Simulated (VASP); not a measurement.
# LuNiC2: the relaxed cell at several levels, part 5 of 8

How close do the usual functionals, with and without dispersion, come to the cell of LuNiC2? The start is a computed cell from the Materials Project.

VASP 6.6.1, plane waves and PAW; the level of theory is named at each step.

Still holding for the runs below: The data set Lu_3 holds the 4f electrons frozen in the core, so no f bands or f moments appear. The k-mesh is coarse for a metal.

So far. Step 5 (Magnetic order: antiferromagnetic, q = (1/2, 1/2, 0)): The energy lies +1.1 meV an atom from the first pattern, a difference of sampling, since both runs hold the same state. The moments fall under 0.1 μB, and the mesh shows no gap. Step 6 (The orders side by side): All patterns lost their moments. Runs that ended non-magnetic differ by up to 1.1 meV an atom among themselves, which is the error from the unlike meshes of the cells. The session goes on with moments started at or near zero.

## Step 7: Relaxation with LDA

This step: LDA, zero-moment start, 4f electrons in the core; plane waves and PAW (Lu_3, Ni, C) (VASP 6.6.1).

System of this step: LuNiC2. Symmetry: Amm2, No. 38, orthorhombic system. Conventional cell: a = 3.448 Å, b = 4.457 Å, c = 5.914 Å, α = 90.00°, β = 90.00°, γ = 90.00°. Nearest to Lu lie 8 C at 2.56 to 2.60 Å. Ni has 4 C at 1.91 to 1.96 Å nearest. Nearest to C lie 1 C at 1.37 Å and 2 Ni at 1.91 to 1.96 Å and 4 Lu at 2.56 to 2.60 Å. Farther neighbours are not listed.

Properties are meant for the cell that this level of theory prefers, so cell and atoms are relaxed first (ISIF = 3) until forces and stress are small; EDIFFG sets the threshold.

INCAR reads:

```
SYSTEM = LuNiC2
PREC = Accurate
ENCUT = 560
EDIFF = 1E-06
NELM = 100
ISMEAR = -1
SIGMA = 0.05
LREAL = .FALSE.
ALGO = Normal
GGA = CA
NBANDS = 21
ISPIN = 2
MAGMOM = -0 -0 0 0
LASPH = .TRUE.
LMAXMIX = 4
LORBIT = 11
LWAVE = .FALSE.
LCHARG = .FALSE.
KPAR = 8
IBRION = 2
NSW = 60
ISIF = 3
EDIFFG = -0.01
```

POSCAR reads:

```
LuNiC2
1.0
    3.4477031900      0.0000000000      0.0000000000
    0.0000000000      2.2283648400      2.9569991500
    0.0000000000     -2.2283648400      2.9569991500
Lu Ni C
1 1 2
Direct
    0.0000000000      0.9982328700      0.9982328700
    0.5000000000      0.3889052300      0.3889052300
    0.5000000000      0.8530720600      0.5447908500
    0.5000000000      0.5447908500      0.8530720600
```

KPOINTS reads:

```
Automatic mesh
0
Gamma
7 6 6
0 0 0
```

The projector-augmented-wave data sets are Lu_3, Ni and C (PBE family, release 64).

Started as:

```sh
> mpirun -np 8 vasp_std
```

Log:

```text
[banner, memory and clock lines left out]
running    8 mpi-ranks, on    1 nodes
 distrk:  each k-point on    1 cores,    8 groups
 distr:  one band on    1 cores,    1 groups

 POSCAR found type information on POSCAR LuNiC
 POSCAR found :  3 types and       4 ions
 [... a notice as in an earlier step ...]

 [... a notice as in an earlier step ...]

 LDA part: xc-table for (Slater(with rela. corr.)+CA(PZ))
 , standard interpolation
 POSCAR, INCAR and KPOINTS ok, starting setup
 FFT: planning ... GRIDC
 FFT: planning ... GRID_SOFT
 FFT: planning ... GRID
 WAVECAR not read
 entering main loop
       N       E                     dE             d eps       ncg     rms          rms(c)
DAV:   1     0.133353614278E+03    0.13335E+03   -0.12655E+04  6482   0.160E+03
DAV:   2    -0.275608529478E+02   -0.16091E+03   -0.15308E+03  7045   0.541E+02
DAV:   3    -0.395323638653E+02   -0.11972E+02   -0.11709E+02  7301   0.117E+02
DAV:   4    -0.398253044477E+02   -0.29294E+00   -0.29163E+00  6596   0.133E+01
DAV:   5    -0.398315683987E+02   -0.62640E-02   -0.62469E-02  6282   0.188E+00    0.363E+01
DAV:   6    -0.503998702662E+02   -0.10568E+02   -0.28961E+02  7170   0.194E+02    0.461E+01
DAV:   7    -0.344655710281E+02    0.15934E+02   -0.31910E+01  6088   0.107E+02    0.141E+01
DAV:   8    -0.338687811010E+02    0.59679E+00   -0.12636E+01  7648   0.551E+01    0.121E+01
DAV:   9    -0.337715921088E+02    0.97189E-01   -0.35837E+00  7046   0.228E+01    0.375E+00
DAV:  10    -0.337342942471E+02    0.37298E-01   -0.19080E-01  8672   0.537E+00    0.157E+00
DAV:  11    -0.337225773299E+02    0.11717E-01   -0.46907E-02  6288   0.299E+00    0.600E-01
DAV:  12    -0.337226504555E+02   -0.73126E-04   -0.42903E-03  6455   0.461E-01    0.114E-01
DAV:  13    -0.337226317410E+02    0.18715E-04   -0.15999E-04  7988   0.127E-01    0.744E-02
DAV:  14    -0.337226145442E+02    0.17197E-04   -0.46565E-05  8108   0.944E-02    0.331E-02
DAV:  15    -0.337226115654E+02    0.29788E-05   -0.15029E-05  5847   0.479E-02    0.531E-03
DAV:  16    -0.337226115773E+02   -0.11887E-07   -0.13742E-06  3334   0.121E-02
   1 F= -.33722612E+02 E0= -.33719011E+02  d E =-.337226E+02  mag=    -0.0000
 curvature:   0.00 expect dE= 0.000E+00 dE for cont linesearch  0.000E+00
 trial: gam= 0.00000 g(F)=  0.134E-02 g(S)=  0.180E+00 ort = 0.000E+00 (trialstep = 0.100E+01)
 search vector abs. value=  0.181E+00
 bond charge predicted
       N       E                     dE             d eps       ncg     rms          rms(c)
DAV:   1    -0.358120005952E+02   -0.20894E+01   -0.30209E+01  5856   0.999E+01    0.164E+01
DAV:   2    -0.402188407997E+02   -0.44068E+01   -0.97040E+01  7016   0.131E+02    0.233E+01
DAV:   3    -0.337775544930E+02    0.64413E+01   -0.15531E+01  6200   0.927E+01    0.324E+00
DAV:   4    -0.337410650640E+02    0.36489E-01   -0.25891E+00  8096   0.179E+01    0.254E+00
DAV:   5    -0.336993283134E+02    0.41737E-01   -0.30963E-01  7928   0.766E+00    0.119E+00
DAV:   6    -0.336966319848E+02    0.26963E-02   -0.15968E-02  7984   0.190E+00    0.727E-01
DAV:   7    -0.336966017586E+02    0.30226E-04   -0.19987E-03  7308   0.360E-01    0.196E-01
DAV:   8    -0.336964154755E+02    0.18628E-03   -0.10054E-03  7314   0.434E-01    0.512E-02
DAV:   9    -0.336964161109E+02   -0.63542E-06   -0.40337E-05  8370   0.734E-02    0.292E-02
DAV:  10    -0.336964111370E+02    0.49739E-05   -0.12350E-05  6217   0.530E-02    0.896E-03
DAV:  11    -0.336964103864E+02    0.75062E-06   -0.35641E-06  3439   0.256E-02
   2 F= -.33696410E+02 E0= -.33693196E+02  d E =0.262012E-01  mag=    -0.0000
[... from here on, the cycles between the ionic steps are left out ...]
   3 F= -.33764458E+02 E0= -.33761108E+02  d E =-.418468E-01  mag=    -0.0000
   4 F= -.33744364E+02 E0= -.33740893E+02  d E =0.200943E-01  mag=     0.0000
   5 F= -.33770824E+02 E0= -.33767496E+02  d E =-.636571E-02  mag=     0.0000
   6 F= -.33773772E+02 E0= -.33770361E+02  d E =-.294795E-02  mag=    -0.0000
   7 F= -.33773829E+02 E0= -.33770405E+02  d E =-.300501E-02  mag=     0.0000
   8 F= -.33773830E+02 E0= -.33770402E+02  d E =-.300556E-02  mag=     0.0000
   9 F= -.33774034E+02 E0= -.33770596E+02  d E =-.204418E-03  mag=    -0.0000
 trial-energy change:   -0.000204  1 .order   -0.000209   -0.000574    0.000156
 step:   0.6208(harm=  0.6261)  dis= 0.00108  next Energy=   -33.774051 (dE=-0.222E-03)
 bond charge predicted
       N       E                     dE             d eps       ncg     rms          rms(c)
DAV:   1    -0.337740686705E+02   -0.33982E-04   -0.31979E-03  6870   0.447E-01    0.403E-02
DAV:   2    -0.337740745675E+02   -0.58970E-05   -0.30301E-04  7544   0.225E-01    0.426E-02
DAV:   3    -0.337740555248E+02    0.19043E-04   -0.17185E-04  7336   0.189E-01    0.183E-02
DAV:   4    -0.337740509779E+02    0.45469E-05   -0.14923E-05  7312   0.462E-02    0.350E-03
DAV:   5    -0.337740509713E+02    0.65879E-08   -0.61746E-07  2404   0.681E-03
  10 F= -.33774051E+02 E0= -.33770615E+02  d E =-.221276E-03  mag=    -0.0000
 curvature:  -0.34 expect dE=-0.669E-05 dE for cont linesearch -0.845E-09
 trial: gam= 0.01650 g(F)=  0.812E-05 g(S)=  0.116E-04 ort =-0.140E-05 (trialstep = 0.761E+00)
 search vector abs. value=  0.198E-04
 reached required accuracy - stopping structural energy minimisation
```

Run time: 67 s. Hardware: 8 MPI ranks of AMD EPYC 9R45, shared host; peak memory 2 GiB; 8.3 min of CPU time.

Parts of OUTCAR (step 7):

```text
   k-points           NKPTS =     52   k-points in BZ     NKDIM =     52   number of bands    NBANDS=     21

   ENCUT  =  560.0 eV  41.16 Ry    6.42 a.u.   6.65  7.14  7.14*2*pi/ulx,y,z

   NELECT =      27.0000    total number of electrons

 E-fermi :   7.0370

 spin component 1
 k-point     1 :       0.0000    0.0000    0.0000
  band No.  band energies     occupation
    ...
      9       3.1275      1.00000
     10       4.1303      1.00000
     11       4.5176      1.00000
     12       4.6145      1.00000
     13       5.5805      1.00000
     14       7.3928      0.00081
     15       7.5098      0.00008
     16       9.2070      0.00000
     17      11.2776      0.00000
     18      11.4123      0.00000
    ...

 k-point     2 :       0.1429    0.0000    0.0000
  band No.  band energies     occupation
    ...
      9       3.9059      1.00000
     10       4.0426      1.00000
     11       4.4252      1.00000
     12       4.4349      1.00000
     13       5.7164      1.00000
     14       7.1741      0.06048
     15       8.0126      0.00000
     16       8.5601      0.00000
     17      10.3297      0.00000
     18      12.2451      0.00000
    ...

  Total       -0.0028145     -0.0260468     -0.0164761      0.0000000      0.0000000      0.0000000
  in kB       -0.1038284     -0.9608876     -0.6078180      0.0000000      0.0000000      0.0000000
  external PRESSURE =      -0.5575114 kB  Pullay stress =       0.0000000 kB

 POSITION                                       TOTAL-FORCE (eV/Angst)
 -----------------------------------------------------------------------------------
      0.00000      0.00000      5.81459         0.000000      0.000000      0.009310
      1.68311      0.00000      2.26122         0.000000      0.000000     -0.008213
      1.68311      0.68473      4.07290         0.000000     -0.002598     -0.000548
      1.68311     -0.68473      4.07290         0.000000      0.002598     -0.000548
 -----------------------------------------------------------------------------------
    total drift:                                0.000000      0.000001      0.000852

  FREE ENERGIE OF THE ION-ELECTRON SYSTEM (eV)
  ---------------------------------------------------
  free  energy   TOTEN  =       -33.7740509713 eV

  energy  without entropy=      -33.7671798353  energy(sigma->0) =      -33.77061540

 reached required accuracy - stopping structural energy minimisation

 magnetization (x)
# of ion       s       p       d       tot
------------------------------------------
    1        0.000  -0.000  -0.000  -0.000
    2        0.000   0.000  -0.000  -0.000
    3        0.000  -0.000   0.000  -0.000
    4        0.000  -0.000   0.000  -0.000
--------------------------------------------------
tot          0.000  -0.000  -0.000  -0.000

[... 4 parts as in an earlier step ...]

[... 11 further parts left out ...]
```

CONTCAR:

```
LuNiC2
   1.00000000000000
     3.3662155830802498    0.0000000000000000    0.0000000000000000
     0.0000000000000000    2.2150410196511889    2.9123187672778812
     0.0000000000000000   -2.2150410196511889    2.9123187672778812
  Lu              Ni              C
     1     1     2
Direct
     0.0000000000000000    0.9982753615340533    0.9982753615340533
     0.5000000000000000    0.3882172331050643    0.3882172331050643
     0.5000000000000000    0.8538168390515127    0.5446915763093720
     0.5000000000000000    0.5446915763093720    0.8538168390515127
```

This run allows spin, but its moments start at zero, where symmetry between the spins tends to hold them, although Ni can carry a moment. Its electron count is odd, so without a moment it is a metal by construction. The run keeps the 4 symmetry operations of its start, so it cannot find a distortion of lower symmetry.

The steps of the relaxation:

| step | energy less that of the first step (eV) | largest force (eV/Å) | pressure (GPa) | volume (Å³) |
| --- | --- | --- | --- | --- |
| 1 | 0.0000 | 0.1156 | -7.84 | 45.44 |
| 2 | 0.0262 | 1.3454 | 11.30 | 41.88 |
| 3 | -0.0418 | 0.5249 | -0.21 | 43.82 |
| 4 | -0.0218 | 1.4063 | 0.87 | 43.00 |
| 5 | -0.0482 | 0.1595 | -0.05 | 43.56 |
| 6 | -0.0512 | 0.0571 | 0.15 | 43.42 |
| 7 | -0.0512 | 0.0748 | 0.12 | 43.41 |
| 8 | -0.0512 | 0.0795 | 0.15 | 43.40 |
| 9 | -0.0514 | 0.0125 | -0.08 | 43.44 |
| 10 | -0.0514 | 0.0093 | -0.06 | 43.43 |

```
conventional cell, symmetrised  before  after  change
                         a (Å)   3.448  3.366  -2.4 %
                         b (Å)   4.457  4.430  -0.6 %
                         c (Å)   5.914  5.825  -1.5 %
              volume (Å³/atom)   11.36  10.86  -4.4 %
```

Final coordinates:

```xyz
4
Lattice="3.3662 0.0000 0.0000 0.0000 2.2150 2.9123 0.0000 -2.2150 2.9123" Properties=species:S:1:pos:R:3 pbc="T T T"
Lu    0.0000    0.0000    5.8146
Ni    1.6831    0.0000    2.2612
C     1.6831    0.6847    4.0729
C     1.6831   -0.6847    4.0729
```

Numbers from this step:

```yaml
electrons: 27
bands: 21
irreducible_k_points: 52
symmetry_operations: 4
free_energy_toten: -33.77 eV
energy_at_zero_smearing: -33.77 eV
fermi_energy: 7.037 eV
pressure: -0.05575 GPa
scf_cycles_over_all_ionic_steps: 84
```

It ends with a largest force of 0.009 eV/Å and a pressure of -0.06 GPa. The conventional cell has a = 3.366, b = 4.430 and c = 5.825 Å.

(Continued in part 6 of 8.)

[Lines on the potential files, build, host, timing and source positions are cut from VASP's logs without a mark.]

[Logs are printed without paths, hosts, clocks, repeated set-up lines and the standing remarks that a program may print on its own settings, such as how far it seeks lower states.]

[Hosts, paths, dates, database ids (printed as entryN), source tags and the programs' standing remarks are cut or masked in the printed files.]

[A measured line is paired with the nearest computed mode of its activity, which favours agreement.]

[In band tables of VASP the shares of atoms and orbitals are scaled to a sum of 1 inside the atoms' spheres.]
